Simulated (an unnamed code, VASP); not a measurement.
# Cross-check of SiC (Moissanite) between VASP and the unnamed code

Aim: how closely do two programs agree when they are given the same cell, functional and k mesh? The cell is taken from a series of runs on this material, whose earlier steps may have relaxed, scaled, displaced or heated it; both programs get it as it stands.

Program: the unnamed code. Level of theory: plane waves, with VASP 6.6.1 beside it; PBE. Results are calculated unless marked as measured.

### 1. Starting point

Symmetry: P6_3mc, No. 186, hexagonal system. The conventional cell has a = 3.092 Å, b = 3.092 Å, c = 5.074 Å, α = 90.00°, β = 90.00°, γ = 120.00°. C has 4 Si at 1.89 to 1.91 Å nearest. Nearest to Si lie 4 C at 1.89 to 1.91 Å. Farther neighbours are not listed.

Structure file:

```xyz
4
Lattice="3.0919 0.0000 0.0000 -1.5459 2.6777 0.0000 0.0000 0.0000 5.0743" Properties=species:S:1:pos:R:3 pbc="T T T"
C     0.0000    1.7851    1.9304
C     1.5459    0.8926    4.4675
Si    0.0000    1.7851    0.0232
Si    1.5459    0.8926    2.5604
```

### 2. VASP: zone-centre phonons, PBE

Second derivatives magnify differences that forces hide, and they need a tight electronic threshold.

Lines of VASP's logs that name or quote its potential files are left out.

INCAR reads:

```
SYSTEM = SiC
PREC = Accurate
ENCUT = 600
EDIFF = 1E-08
NELM = 120
ISMEAR = 0
SIGMA = 0.01
LREAL = .FALSE.
ALGO = Normal
GGA = PE
NBANDS = 14
LORBIT = 11
LWAVE = .FALSE.
LCHARG = .FALSE.
ISIF = 2
IBRION = 8
LEPSILON = .TRUE.
LASPH = .TRUE.
GGA_COMPAT = .FALSE.
EFERMI = MIDGAP
KPAR = 2
```

POSCAR reads:

```
SiC
1.0
    3.0918901757      0.0000000000      0.0000000000
   -1.5459450878      2.6776554378      0.0000000000
    0.0000000000      0.0000000000      5.0742764745
C Si
2 2
Direct
    0.3333333334      0.6666666668      0.3804204306
    0.6666666668      0.3333333334      0.8804204306
    0.3333333334      0.6666666668      0.0045795694
    0.6666666668      0.3333333334      0.5045795694
```

KPOINTS reads:

```
Automatic mesh
0
Gamma
12 12 6
0 0 0
```

PAW data sets: C and Si (PBE family, release 64).

The run is started by

```sh
$ mpirun -np 2 vasp_std
```

Numbers of over 12 decimals in the logs are rounded to 6 here.

What it wrote:

```text
[banner, memory and clock lines left out]
running    2 mpi-ranks, on    1 nodes
 distrk:  each k-point on    1 cores,    2 groups
 distr:  one band on    1 cores,    1 groups

 POSCAR found type information on POSCAR C Si
 POSCAR found :  2 types and       4 ions
 LDA part: xc-table for (Slater+PW92), standard interpolation
 POSCAR, INCAR and KPOINTS ok, starting setup
 FFT: planning ... GRIDC
 FFT: planning ... GRID_SOFT
 FFT: planning ... GRID
 WAVECAR not read
 entering main loop
       N       E                     dE             d eps       ncg     rms          rms(c)
DAV:   1     0.352866730217E+02    0.35287E+02   -0.79273E+03  2128   0.114E+03
DAV:   2    -0.305926668611E+02   -0.65879E+02   -0.60293E+02  3024   0.181E+02
DAV:   3    -0.337204503963E+02   -0.31278E+01   -0.31097E+01  2956   0.375E+01
DAV:   4    -0.337509979324E+02   -0.30548E-01   -0.30542E-01  2392   0.445E+00
DAV:   5    -0.337514026132E+02   -0.40468E-03   -0.40462E-03  2968   0.481E-01    0.122E+01
DAV:   6    -0.302013382950E+02    0.35501E+01   -0.84453E+00  2716   0.177E+01    0.549E+00
DAV:   7    -0.301299574317E+02    0.71381E-01   -0.10264E+00  2926   0.626E+00    0.242E+00
DAV:   8    -0.301140008370E+02    0.15957E-01   -0.50065E-02  2518   0.152E+00    0.602E-01
DAV:   9    -0.301126878506E+02    0.13130E-02   -0.78908E-03  2758   0.625E-01    0.127E-01
DAV:  10    -0.301129748217E+02   -0.28697E-03   -0.85317E-04  2734   0.189E-01    0.574E-02
DAV:  11    -0.301130002247E+02   -0.25403E-04   -0.10861E-04  2458   0.784E-02    0.131E-02
DAV:  12    -0.301130014891E+02   -0.12645E-05   -0.53404E-06  2776   0.166E-02    0.344E-03
DAV:  13    -0.301130020167E+02   -0.52759E-06   -0.32331E-07  2608   0.408E-03    0.221E-03
DAV:  14    -0.301130020561E+02   -0.39394E-07   -0.10511E-08  2178   0.789E-04    0.121E-03
DAV:  15    -0.301130020213E+02    0.34798E-07   -0.13033E-08  1820   0.774E-04    0.696E-05
DAV:  16    -0.301130020159E+02    0.54010E-08   -0.22968E-09  1328   0.368E-04
   1 F= -.30113002E+02 E0= -.30113002E+02  d E =0.000000E+00
 Linear response reoptimize wavefunctions to high precision
DAV:   1    -0.301130020184E+02   -0.24327E-08   -0.15748E-10  1628   0.105E-04
DAV:   2    -0.301130020183E+02    0.21828E-10   -0.18098E-11  1274   0.323E-05
 Linear response G [H, r] |phi>, progress :
  Direction:   1
       N       E                     dE             d eps       ncg     rms
RMM:   1    -0.698319470759E+02   -0.69832E+02    0.62864E+01  5551   0.644E+01
RMM:   2    -0.516542026039E+02    0.18178E+02   -0.64691E+00  3627   0.181E+01
RMM:   3    -0.517000704053E+02   -0.45868E-01   -0.10660E-01  3865   0.222E+00
RMM:   4    -0.517008762022E+02   -0.80580E-03   -0.34706E-03  4156   0.364E-01
RMM:   5    -0.517009038051E+02   -0.27603E-04   -0.19304E-04  4145   0.696E-02
RMM:   6    -0.517009079405E+02   -0.41355E-05   -0.23783E-05  4266   0.152E-02
RMM:   7    -0.517009072540E+02    0.68648E-06   -0.44713E-06  4190   0.354E-03
RMM:   8    -0.517009070433E+02    0.21076E-06   -0.24540E-06  4133   0.925E-04
RMM:   9    -0.517009069997E+02    0.43565E-07   -0.74756E-06  3500   0.307E-04
RMM:  10    -0.517009069653E+02    0.34409E-07    0.10504E-06  2833   0.143E-04
RMM:  11    -0.517009069730E+02   -0.77122E-08    0.21637E-06  2648   0.107E-04
RMM:  12    -0.517009069738E+02   -0.79362E-09    0.13454E-06  2532   0.968E-05
RMM:  13    -0.517009070102E+02   -0.36406E-07    0.13703E-06  2224   0.949E-05
RMM:  14    -0.517009070086E+02    0.15855E-08    0.10150E-06  1990   0.947E-05
RMM:  15    -0.517009070063E+02    0.23701E-08    0.27863E-06  1781   0.948E-05
 Linear response G [H, r] |phi>, progress :
  Direction:   2
       N       E                     dE             d eps       ncg     rms
RMM:   1    -0.810903254307E+02   -0.81090E+02   -0.11101E+02  5384   0.613E+01
RMM:   2    -0.649011534379E+02    0.16189E+02   -0.50862E+00  3614   0.164E+01
RMM:   3    -0.649418471476E+02   -0.40694E-01   -0.72858E-02  3831   0.189E+00
RMM:   4    -0.649424558053E+02   -0.60866E-03   -0.15138E-03  4049   0.288E-01
RMM:   5    -0.649425050785E+02   -0.49273E-04   -0.34931E-05  4085   0.498E-02
RMM:   6    -0.649425093832E+02   -0.43047E-05   -0.16356E-06  4152   0.963E-03
RMM:   7    -0.649425095380E+02   -0.15474E-06    0.14214E-06  4115   0.196E-03
RMM:   8    -0.649425095475E+02   -0.95780E-08    0.78347E-06  3975   0.469E-04
RMM:   9    -0.649425095249E+02    0.22596E-07   -0.10884E-06  3287   0.172E-04
RMM:  10    -0.649425095485E+02   -0.23610E-07   -0.25527E-06  2686   0.113E-04
RMM:  11    -0.649425095594E+02   -0.10834E-07   -0.25628E-06  2460   0.106E-04
RMM:  12    -0.649425095518E+02    0.75956E-08    0.18930E-06  2293   0.106E-04
RMM:  13    -0.649425095587E+02   -0.68702E-08   -0.29815E-06  2051   0.106E-04
 Linear response G [H, r] |phi>, progress :
  Direction:   3
       N       E                     dE             d eps       ncg     rms
RMM:   1    -0.821739565607E+02   -0.82174E+02   -0.71993E+01  5378   0.623E+01
[...]
dielectric tensor                  component  3 :    -0.811    -0.495     7.552
 Linear response to external field, progress :
  Direction:   1
       N       E                     dE             d eps       ncg     rms          rms(c)
RMM:   1    -0.702455527007E+00   -0.70246E+00   -0.27874E+00 14258   0.368E+00
[...]
RMM:   6    -0.790041793893E+00   -0.74495E-03   -0.11274E-05  3889   0.233E-02    0.781E-03
RMM:   7    -0.790242019050E+00   -0.20023E-03   -0.94001E-07  3801   0.745E-03    0.204E-03
RMM:   8    -0.790340353104E+00   -0.98334E-04   -0.20823E-07  3881   0.335E-03    0.346E-04
RMM:   9    -0.790342423683E+00   -0.20706E-05   -0.24229E-09  3939   0.648E-04    0.895E-05
RMM:  10    -0.790343275320E+00   -0.85164E-06    0.89800E-09  3472   0.141E-04    0.179E-05
RMM:  11    -0.790343127099E+00    0.14822E-06   -0.13585E-08  2344   0.453E-05    0.320E-06
 change of polarisation eV/A/(eV/A) component  3 :    -0.188    -0.115     1.468
 dielectric tensor                  component  3 :    -0.810    -0.496     7.325
 Linear response DOF=           4
 Linear response progress:
  Degree of freedom:   1/  4
       N       E                     dE             d eps       ncg     rms          rms(c)
RMM:   1    -0.127192254937E+00   -0.12719E+00    0.69592E-02 26508   0.206E+00
RMM:   2    -0.124298434550E+00    0.28938E-02   -0.37128E-03 19758   0.425E-01    0.198E-01
RMM:   3    -0.124441274081E+00   -0.14284E-03   -0.99381E-04 19430   0.187E-01    0.997E-02
RMM:   4    -0.125565368873E+00   -0.11241E-02   -0.89197E-04 19672   0.162E-01    0.197E-02
RMM:   5    -0.125492357673E+00    0.73011E-04   -0.14908E-05 21503   0.274E-02    0.295E-03
RMM:   6    -0.125532124592E+00   -0.39767E-04   -0.69731E-07 22527   0.548E-03    0.105E-03
RMM:   7    -0.125526456376E+00    0.56682E-05    0.20338E-06 22765   0.125E-03    0.238E-04
RMM:   8    -0.125527965170E+00   -0.15088E-05   -0.16634E-07 22979   0.320E-04    0.417E-05
RMM:   9    -0.125527791062E+00    0.17411E-06    0.17512E-07 22931   0.937E-05    0.916E-06
RMM:  10    -0.125527908429E+00   -0.11737E-06   -0.12429E-08 23290   0.281E-05    0.673E-06
RMM:  11    -0.125527829861E+00    0.78567E-07    0.32523E-10 22320   0.141E-05    0.108E-06
RMM:  12    -0.125527841274E+00   -0.11412E-07   -0.46404E-09 21575   0.449E-06    0.389E-07
RMM:  13    -0.125527836163E+00    0.51109E-08    0.73119E-10 16137   0.248E-06    0.553E-08
 first order change of Fermi-energy  -0.46911E+00
 force on displaced ion       1 direction 1 : -18.745   0.000  -0.000
 Born effective charge ion    1 direction 1 :  -2.646  -0.000  -0.000
 Linear response progress:
  Degree of freedom:   2/  4
       N       E                     dE             d eps       ncg     rms          rms(c)
RMM:   1    -0.139332721086E+00   -0.13933E+00    0.88588E-02  6045   0.213E+00
RMM:   2    -0.134550497426E+00    0.47822E-02   -0.23009E-03  4607   0.444E-01    0.210E-01
RMM:   3    -0.134288456268E+00    0.26204E-03   -0.20574E-03  4735   0.228E-01    0.105E-01
RMM:   4    -0.134913535527E+00   -0.62508E-03   -0.47492E-04  4760   0.114E-01    0.376E-02
RMM:   5    -0.135117799080E+00   -0.20426E-03   -0.27177E-05  4761   0.348E-02    0.864E-03
RMM:   6    -0.135144071287E+00   -0.26272E-04    0.21833E-08  5073   0.704E-03    0.236E-03
RMM:   7    -0.135123179280E+00    0.20892E-04    0.30751E-06  4828   0.320E-03    0.639E-04
RMM:   8    -0.135128952755E+00   -0.57735E-05    0.70346E-08  5206   0.970E-04    0.192E-04
RMM:   9    -0.135128921830E+00    0.30926E-07    0.78375E-08  5168   0.298E-04    0.549E-05
RMM:  10    -0.135128711186E+00    0.21064E-06    0.16267E-08  5155   0.877E-05    0.153E-05
RMM:  11    -0.135128821838E+00   -0.11065E-06   -0.11162E-07  5185   0.381E-05    0.447E-06
RMM:  12    -0.135128805295E+00    0.16543E-07    0.36989E-09  5296   0.998E-06    0.166E-06
RMM:  13    -0.135128809045E+00   -0.37499E-08   -0.38668E-09  4758   0.363E-06    0.547E-07
 first order change of Fermi-energy   0.42267E+00
 force on displaced ion       1 direction 3 :   0.000   0.000 -23.372
 Born effective charge ion    1 direction 3 :   0.000   0.000  -2.843
 Linear response progress:
  Degree of freedom:   3/  4
       N       E                     dE             d eps       ncg     rms          rms(c)
RMM:   1    -0.173594045514E-01   -0.17359E-01    0.13827E-03 30481   0.952E-01
RMM:   2    -0.146935727465E-01    0.26658E-02   -0.91418E-04 20167   0.241E-01    0.125E-01
RMM:   3    -0.145918498018E-01    0.10172E-03    0.10072E-04 20976   0.614E-02    0.723E-02
RMM:   4    -0.146262103179E-01   -0.34361E-04    0.80767E-05 19831   0.613E-02    0.939E-03
RMM:   5    -0.146126965504E-01    0.13514E-04   -0.11062E-05 21429   0.133E-02    0.201E-03
RMM:   6    -0.146094169474E-01    0.32796E-05    0.97644E-07 22275   0.244E-03    0.980E-04
RMM:   7    -0.146077006722E-01    0.17163E-05    0.25921E-07 22627   0.570E-04    0.904E-05
RMM:   8    -0.146076535262E-01    0.47146E-07   -0.29018E-07 22884   0.118E-04    0.233E-05
RMM:   9    -0.146076868892E-01   -0.33363E-07    0.17461E-10 22867   0.380E-05    0.752E-06
RMM:  10    -0.146076687952E-01    0.18094E-07   -0.11640E-08 22879   0.140E-05    0.135E-06
RMM:  11    -0.146076615823E-01    0.72129E-08   -0.28282E-09 21863   0.404E-06    0.455E-07
 first order change of Fermi-energy  -0.84631E+00
 force on displaced ion       3 direction 1 : -19.369  -0.001   0.000
 Born effective charge ion    3 direction 1 :   2.645  -0.000  -0.000
 Linear response progress:
  Degree of freedom:   4/  4
       N       E                     dE             d eps       ncg     rms          rms(c)
RMM:   1    -0.327154230499E-01   -0.32715E-01    0.61505E-02  7399   0.143E+00
RMM:   2    -0.273955222197E-01    0.53199E-02   -0.24778E-03  4613   0.390E-01    0.146E-01
RMM:   3    -0.269350281683E-01    0.46049E-03   -0.37326E-04  4801   0.118E-01    0.792E-02
RMM:   4    -0.267419351607E-01    0.19309E-03   -0.21644E-04  4883   0.746E-02    0.288E-02
RMM:   5    -0.267071434257E-01    0.34792E-04   -0.83971E-05  4938   0.301E-02    0.591E-03
RMM:   6    -0.267055517974E-01    0.15916E-05   -0.18473E-06  4848   0.830E-03    0.193E-03
RMM:   7    -0.267053938633E-01    0.15793E-06   -0.32777E-06  5127   0.217E-03    0.720E-04
RMM:   8    -0.267064473046E-01   -0.10534E-05   -0.39352E-06  5022   0.102E-03    0.254E-04
RMM:   9    -0.267061347792E-01    0.31253E-06   -0.11294E-06  5188   0.305E-04    0.491E-05
RMM:  10    -0.267061345677E-01    0.21144E-09    0.25551E-07  5189   0.960E-05    0.253E-05
RMM:  11    -0.267061339570E-01    0.61069E-09    0.41357E-08  5083   0.462E-05    0.539E-06
 first order change of Fermi-energy  -0.42268E+00
 force on displaced ion       3 direction 3 :  -0.000   0.000 -26.321
 Born effective charge ion    3 direction 3 :   0.000   0.000   2.844
 Born effective charges drift removed
 Linear response finished
```

[end of part 1 of 3]

[Lines on the potential files, build, host, timing and source positions are cut from VASP's logs without a mark.]

[Logs are printed without paths, hosts, clocks, repeated set-up lines and the standing remarks that a program may print on its own settings, such as how far it seeks lower states.]

[Hosts, paths, dates, database ids (printed as entryN), source tags and the programs' standing remarks are cut or masked in the printed files.]

[VASP runs that did not converge can be left out without a line of their own.]
